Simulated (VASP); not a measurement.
# Mo5F in VASP: single point with PBEsol

Aim: the single point of Mo5F with PBEsol.

Program: VASP 6.6.1. These are calculated values, not measurements. Logs are shortened: lines on timing, memory, paths and dates and some standing lists are left out, and cuts for length are marked.

## Step 1: The cell of the first run

The cell holds a slab with vacuum, 6 atoms: a = 3.129 Å, b = 3.129 Å, c = 25.259 Å, α = 90.00°, β = 90.00°, γ = 90.00°.

## Step 2: Single point, PBEsol

Contents of INCAR:

```
SYSTEM = Mo5F
  PREC = Accurate
  ENCUT = 520
  EDIFF = 1E-6
  ISMEAR = 0
  SIGMA = 0.1
  LREAL = .False.
  LASPH = .True.
  NELM = 60
  ALGO = Normal
  ISIF = 2
  LWAVE = .False.
  LCHARG = .False.
  LDIPOL = .True.
  IDIPOL = 3
  DIPOL = 0.5 0.5 0.488
  GGA = PS
  NBANDS = 48
```

Contents of KPOINTS:

```
regular mesh
0
Gamma
  9 9 1
  0 0 0
```

Contents of POSCAR:

```
Mo5F
1.0
    3.1293068543      0.0000000000      0.0000000000
    0.0000000000      3.1293068543      0.0000000000
    0.0000000000      0.0000000000     25.2586137086
Mo F
5 1
Direct
    0.5000000000      0.5000000000      0.3365188643
    0.0000000000      0.0000000000      0.3984642049
    0.5000000000      0.5000000000      0.4588414459
    0.0000000000      0.0000000000      0.5231835014
    0.5000000000      0.5000000000      0.5777627011
    0.7500000000      1.0000000000      0.6313708392
```

Potentials or basis: VASP PAW PBE potentials, release 64 (Mo_sv, F).

Command:

```bash
cat potpaw_PBE.64/Mo_sv/POTCAR potpaw_PBE.64/F/POTCAR > POTCAR
mpirun -np 1 vasp_std > vasp.out
```

OUTCAR:

```text
SYSTEM = Mo5F
   PREC = Accurate
   ENCUT = 520
   EDIFF = 1E-6
   ISMEAR = 0
   LREAL = .False.
   LASPH = .True.
   NELM = 60
   ISIF = 2
   GGA = PS

 ion  position               nearest neighbor table
   1  0.500  0.500  0.337-   2 2.71   2 2.71   2 2.71   2 2.71   3 3.09
   2  0.000  0.000  0.398-   3 2.69   3 2.69   3 2.69   3 2.69   1 2.71   1 2.71   1 2.71   1 2.71
                             4 3.15
   3  0.500  0.500  0.459-   2 2.69   2 2.69   2 2.69   2 2.69   4 2.75   4 2.75   4 2.75   4 2.75
                             5 3.00   1 3.09
   4  0.000  0.000  0.523-   5 2.61   5 2.61   5 2.61   5 2.61   3 2.75   3 2.75   3 2.75   3 2.75
                             2 3.15
   5  0.500  0.500  0.578-   6 2.21   6 2.21   4 2.61   4 2.61   4 2.61   4 2.61   3 3.00
   6  0.750  0.000  0.631-   5 2.21   5 2.21

  LATTYP: Found a simple tetragonal cell.
 ALAT       =     3.1293068543
 C/A-ratio  =     8.0716321168

  Lattice vectors:

 A1 = (   3.1293068543,   0.0000000000,   0.0000000000)
 A2 = (   0.0000000000,   3.1293068543,   0.0000000000)
 A3 = (   0.0000000000,   0.0000000000,  25.2586137086)

Analysis of symmetry for initial positions (statically):
=====================================================================
 Subroutine PRICEL returns:
 Original cell was already a primitive cell.

 Routine SETGRP: Setting up the symmetry group for a
 simple tetragonal supercell.

 Subroutine GETGRP returns: Found  2 space group operations
 (whereof  2 operations were pure point group operations)
 out of a pool of 16 trial point group operations.

The static configuration has the point symmetry C_1h.

Analysis of symmetry for dynamics (positions and initial velocities):
=====================================================================
 Subroutine PRICEL returns:
 Original cell was already a primitive cell.

 Routine SETGRP: Setting up the symmetry group for a
 simple tetragonal supercell.

 Subroutine GETGRP returns: Found  2 space group operations
 (whereof  2 operations were pure point group operations)
 out of a pool of 16 trial point group operations.

The dynamic configuration has the point symmetry C_1h.

 Subroutine INISYM returns: Found  2 space group operations
 (whereof  2 operations are pure point group operations),
 and found     1 'primitive' translations

----------------------------------------------------------------------------------------

                                     Primitive cell

  volume of cell :     247.3465

  direct lattice vectors                    reciprocal lattice vectors
     3.129306854  0.000000000  0.000000000     0.319559585  0.000000000  0.000000000
     0.000000000  3.129306854  0.000000000     0.000000000  0.319559585  0.000000000
     0.000000000  0.000000000 25.258613709     0.000000000  0.000000000  0.039590455

  length of vectors
     3.129306854  3.129306854 25.258613709     0.319559585  0.319559585  0.039590455

  position of ions in fractional coordinates (direct lattice)
     0.500000000  0.500000000  0.336518864
     0.000000000  0.000000000  0.398464205
     0.500000000  0.500000000  0.458841446
     0.000000000  0.000000000  0.523183501
     0.500000000  0.500000000  0.577762701
     0.750000000  0.000000000  0.631370839

  ion indices of the primitive-cell ions
   primitive index   ion index
                 1           1
                 2           2
                 3           3
                 4           4
                 5           5
                 6           6

----------------------------------------------------------------------------------------

 KPOINTS: regular mesh

Automatic generation of k-mesh.
 Grid dimensions read from file:
 generate k-points for:    9    9    1

 Generating k-lattice:

  Cartesian coordinates                     Fractional coordinates (reciprocal lattice)
     0.035506621  0.000000000  0.000000000     0.111111111  0.000000000  0.000000000
     0.000000000  0.035506621  0.000000000     0.000000000  0.111111111  0.000000000
     0.000000000  0.000000000  0.039590455     0.000000000  0.000000000  1.000000000

  Length of vectors
     0.035506621  0.035506621  0.039590455

  Shift w.r.t. Gamma in fractional coordinates (k-lattice)
     0.000000000  0.000000000  0.000000000

 Subroutine IBZKPT returns following result:
 ===========================================

 Found     25 irreducible k-points:

 Following reciprocal coordinates:
            Coordinates               Weight
  0.000000  0.000000  0.000000      1.000000
  0.111111  0.000000  0.000000      2.000000
  0.000000  0.111111  0.000000      2.000000
  0.222222  0.000000  0.000000      2.000000
  0.000000  0.222222  0.000000      2.000000
  0.333333  0.000000  0.000000      2.000000
[... 16 lines left out ...]
  0.444444  0.333333  0.000000      4.000000
 -0.333333  0.444444  0.000000      4.000000
   k-points           NKPTS =     25   k-points in BZ     NKDIM =     25   number of bands    NBANDS=     48
   number of dos      NEDOS =    301   number of ions     NIONS =      6
   total plane-waves  NPLWV = 110592
   dimension x,y,z NGX =    24 NGY =   24 NGZ =  192
   dimension x,y,z NGXF=    48 NGYF=   48 NGZF=  384
   ions per type =               5   1
   NGX,Y,Z   is equivalent  to a cutoff of  12.75, 12.75, 12.64 a.u.
   NGXF,Y,Z  is equivalent  to a cutoff of  25.50, 25.50, 25.27 a.u.
 SYSTEM =  Mo5F
   PREC   = accura    normal or accurate (medium, high low for compatibility)
   ISTART =      0    job   : 0-new  1-cont  2-samecut
   ICHARG =      2    charge: 1-file 2-atom 10-const
   ISPIN  =      1    spin polarized calculation?
   LNONCOLLINEAR =      F non collinear calculations
   LSORBIT =      F    spin-orbit coupling
   LASPH  =      T    aspherical Exc in radial PAW
   ENCUT  =  520.0 eV  38.22 Ry    6.18 a.u.   5.82  5.82 46.96*2*pi/ulx,y,z
   NELM   =     60;   NELMIN=  2; NELMDL= -5     # of ELM steps
   EDIFF  = 0.1E-05   stopping-criterion for ELM
   LREAL  =      F    real-space projection
   EDIFFG = 0.1E-04   stopping-criterion for IOM
   NSW    =      0    number of steps for IOM
   IBRION =     -1    ionic relax: 0-MD 1-quasi-New 2-CG
   NFREE  =      0    steps in history (QN), initial steepest desc. (CG)
   ISIF   =      2    stress and relaxation
   ISYM   =      2    0-nonsym 1-usesym 2-fastsym
   POTIM  = 0.5000    time-step for ionic-motion
   TEBEG  =    0.0;   TEEND  =   0.0 temperature during run
   PSTRESS=    0.0 pullay stress
   NELECT =      77.0000    total number of electrons
   NUPDOWN=      -1.0000    fix difference up-down
   EMIN   =  10.00;   EMAX   =-10.00  energy-range for DOS
   EFERMI =   0.00;   METHOD = LEGACY
   ISMEAR =     0;   SIGMA  =   0.10  broadening in eV -4-tet -1-fermi 0-gaus
   EFERMI_NEDOS =   21; number of points for ismear=-14 and -15
   IALGO  =     38    algorithm
   IMIX   =      4    mixing-type and parameters
     AMIX     =   0.40;   BMIX     =  1.00
     AMIX_MAG =   1.60;   BMIX_MAG =  1.00
  volume/ion in A,a.u.               =      41.22       278.20
  Fermi-wavevector in a.u.,A,eV,Ry     =   1.109523  2.096695 16.749346  1.231042
  Thomas-Fermi vector in A             =   2.246064
   LORBIT       =      0    0 simple, 1 ext, 2 COOP (PROOUT), +10 PAW based schemes
   GGA     = PS    functional components
   LHFCALC =     F    Hartree Fock is set to
   AEXX    =    0.0000 exact exchange contribution
   IVDW    =     0    specifies the selected vdW correction
   LEPSILON=     F    determine dielectric tensor
   LRPA    =     F    only Hartree local field effects (RPA)
 non-spin polarized calculation
 Gauss-broadening in eV      SIGMA  =   0.10
  energy-cutoff  :      520.00
  volume of cell :      247.35
 maximum number of plane-waves:      6710
   NGX = 11   NGY = 11   NGZ = 93

 dipolmoment           0.000000      0.000000     -0.050461 electrons x Angstroem

 number of electron      77.0000001 magnetization

 dipolmoment           0.000000      0.000000      0.085192 electrons x Angstroem

 Free energy of the ion-electron system (eV)
  ---------------------------------------------------
  ext. energy  EPLUGINS =         0.00000000
  ---------------------------------------------------
  free energy    TOTEN  =       -60.03150677 eV

  energy without entropy =      -60.00274173  energy(sigma->0) =      -60.01712425

 E-fermi :   0.8532     XC(G=0):  -5.3756

 val. band max:        0.8467121657   @ k =   0.2222   0.2222   0.0000
 cond. band min:       0.8595002405   @ k =   0.0000   0.0000   0.0000
 fundamental gap:      0.0127880749
 Fermi energy:         0.8531578555

 k-point     1 :       0.0000    0.0000    0.0000
  band No.  band energies     occupation
      1     -60.3864      2.00000
      2     -60.2691      2.00000
      3     -60.0259      2.00000
      4     -59.8602      2.00000
      5     -59.7993      2.00000
      6     -34.6639      2.00000
[... 40 lines left out ...]
     47       2.6281      0.00000
     48       3.2662      0.00000

 k-point     2 :       0.1111    0.0000    0.0000
  band No.  band energies     occupation
      1     -60.3727      2.00000
      2     -60.2600      2.00000
      3     -60.0221      2.00000
      4     -59.8674      2.00000
      5     -59.8063      2.00000
      6     -34.7415      2.00000
[... 40 lines left out ...]
     47       2.9761      0.00000
     48       3.1861      0.00000

 k-point     3 :       0.0000    0.1111    0.0000
  band No.  band energies     occupation
      1     -60.3726      2.00000
      2     -60.2599      2.00000
      3     -60.0221      2.00000
      4     -59.8674      2.00000
      5     -59.8063      2.00000
      6     -34.7602      2.00000
[... 1060 lines left out ...]
     47       3.2794      0.00000
     48       3.5127      0.00000

 k-point    24 :      -0.3333    0.4444    0.0000
  band No.  band energies     occupation
      1     -60.2332      2.00000
      2     -60.1545      2.00000
      3     -59.9722      2.00000
      4     -59.9348      2.00000
      5     -59.8537      2.00000
      6     -35.0108      2.00000
[... 40 lines left out ...]
     47       3.3034      0.00000
     48       3.6202      0.00000

 [... further k-points ...]

------------------------ aborting loop because EDIFF is reached ----------------------------------------

 vacuum level on the upper side and lower side of the slab       (xc-potential included)         0.573        -0.983

  FORCE on cell =-STRESS in cart. coord.  units (eV):
  Direction    XX          YY          ZZ          XY          YZ          ZX
  --------------------------------------------------------------------------------------
  -------------------------------------------------------------------------------------
  Total       -4.2571863     -6.6108728     -0.4363878      0.0000000      0.0000000     -0.6624613
  in kB      -27.5757560    -42.8216668     -2.8266849      0.0000000      0.0000000     -4.2910666
  external PRESSURE =     -24.4080359 kB  Pullay stress =       0.0000000 kB

 VOLUME and BASIS-vectors are now :
 -----------------------------------------------------------------------------
  energy-cutoff  :      520.00
  volume of cell :      247.35
      direct lattice vectors                 reciprocal lattice vectors
     3.129306854  0.000000000  0.000000000     0.319559585  0.000000000  0.000000000
     0.000000000  3.129306854  0.000000000     0.000000000  0.319559585  0.000000000
     0.000000000  0.000000000 25.258613709     0.000000000  0.000000000  0.039590455

 POSITION                                       TOTAL-FORCE (eV/Angst)
 -----------------------------------------------------------------------------------
      1.56465      1.56465      8.50000         0.015103      0.000000      1.242314
      0.00000      0.00000     10.06465        -0.085269      0.000000     -1.116143
      1.56465      1.56465     11.58970         0.061984      0.000000     -0.088589
      0.00000      0.00000     13.21489        -0.405546      0.000000     -1.342432
      1.56465      1.56465     14.59348         1.396120      0.000000      1.278063
      2.34698      0.00000     15.94755        -0.982392      0.000000      0.026788
 -----------------------------------------------------------------------------------
    total drift:                               -0.000000     -0.000000      0.000194

  FREE ENERGIE OF THE ION-ELECTRON SYSTEM (eV)
  ---------------------------------------------------
  free  energy   TOTEN  =       -60.0315067693 eV

  energy  without entropy=      -60.0027417257  energy(sigma->0) =      -60.01712425

 vacuum level on the upper side and lower side of the slab         6.392         4.815
```

It took 12 min on 1 thread of Oxide Virtual Turin-like, shared host; peak memory 0.42 GiB.

Results:

```yaml
Free_energy: -60.0315 eV
Largest_force: 1.893 eV/Å
Band_gap_on_the_k_mesh: zero (an odd number of electrons rules out a gap without spin polarisation)
```

Forces in eV/Å, atoms in the order of the input:
```
Mo   0.015  0.000  1.242
Mo  -0.085  0.000 -1.116
Mo   0.062  0.000 -0.089
Mo  -0.406  0.000 -1.342
Mo   1.396  0.000  1.278
F   -0.982  0.000  0.027
```

Caveat: the PAW data sets were made with another functional, which shifts forces and pressure a little.
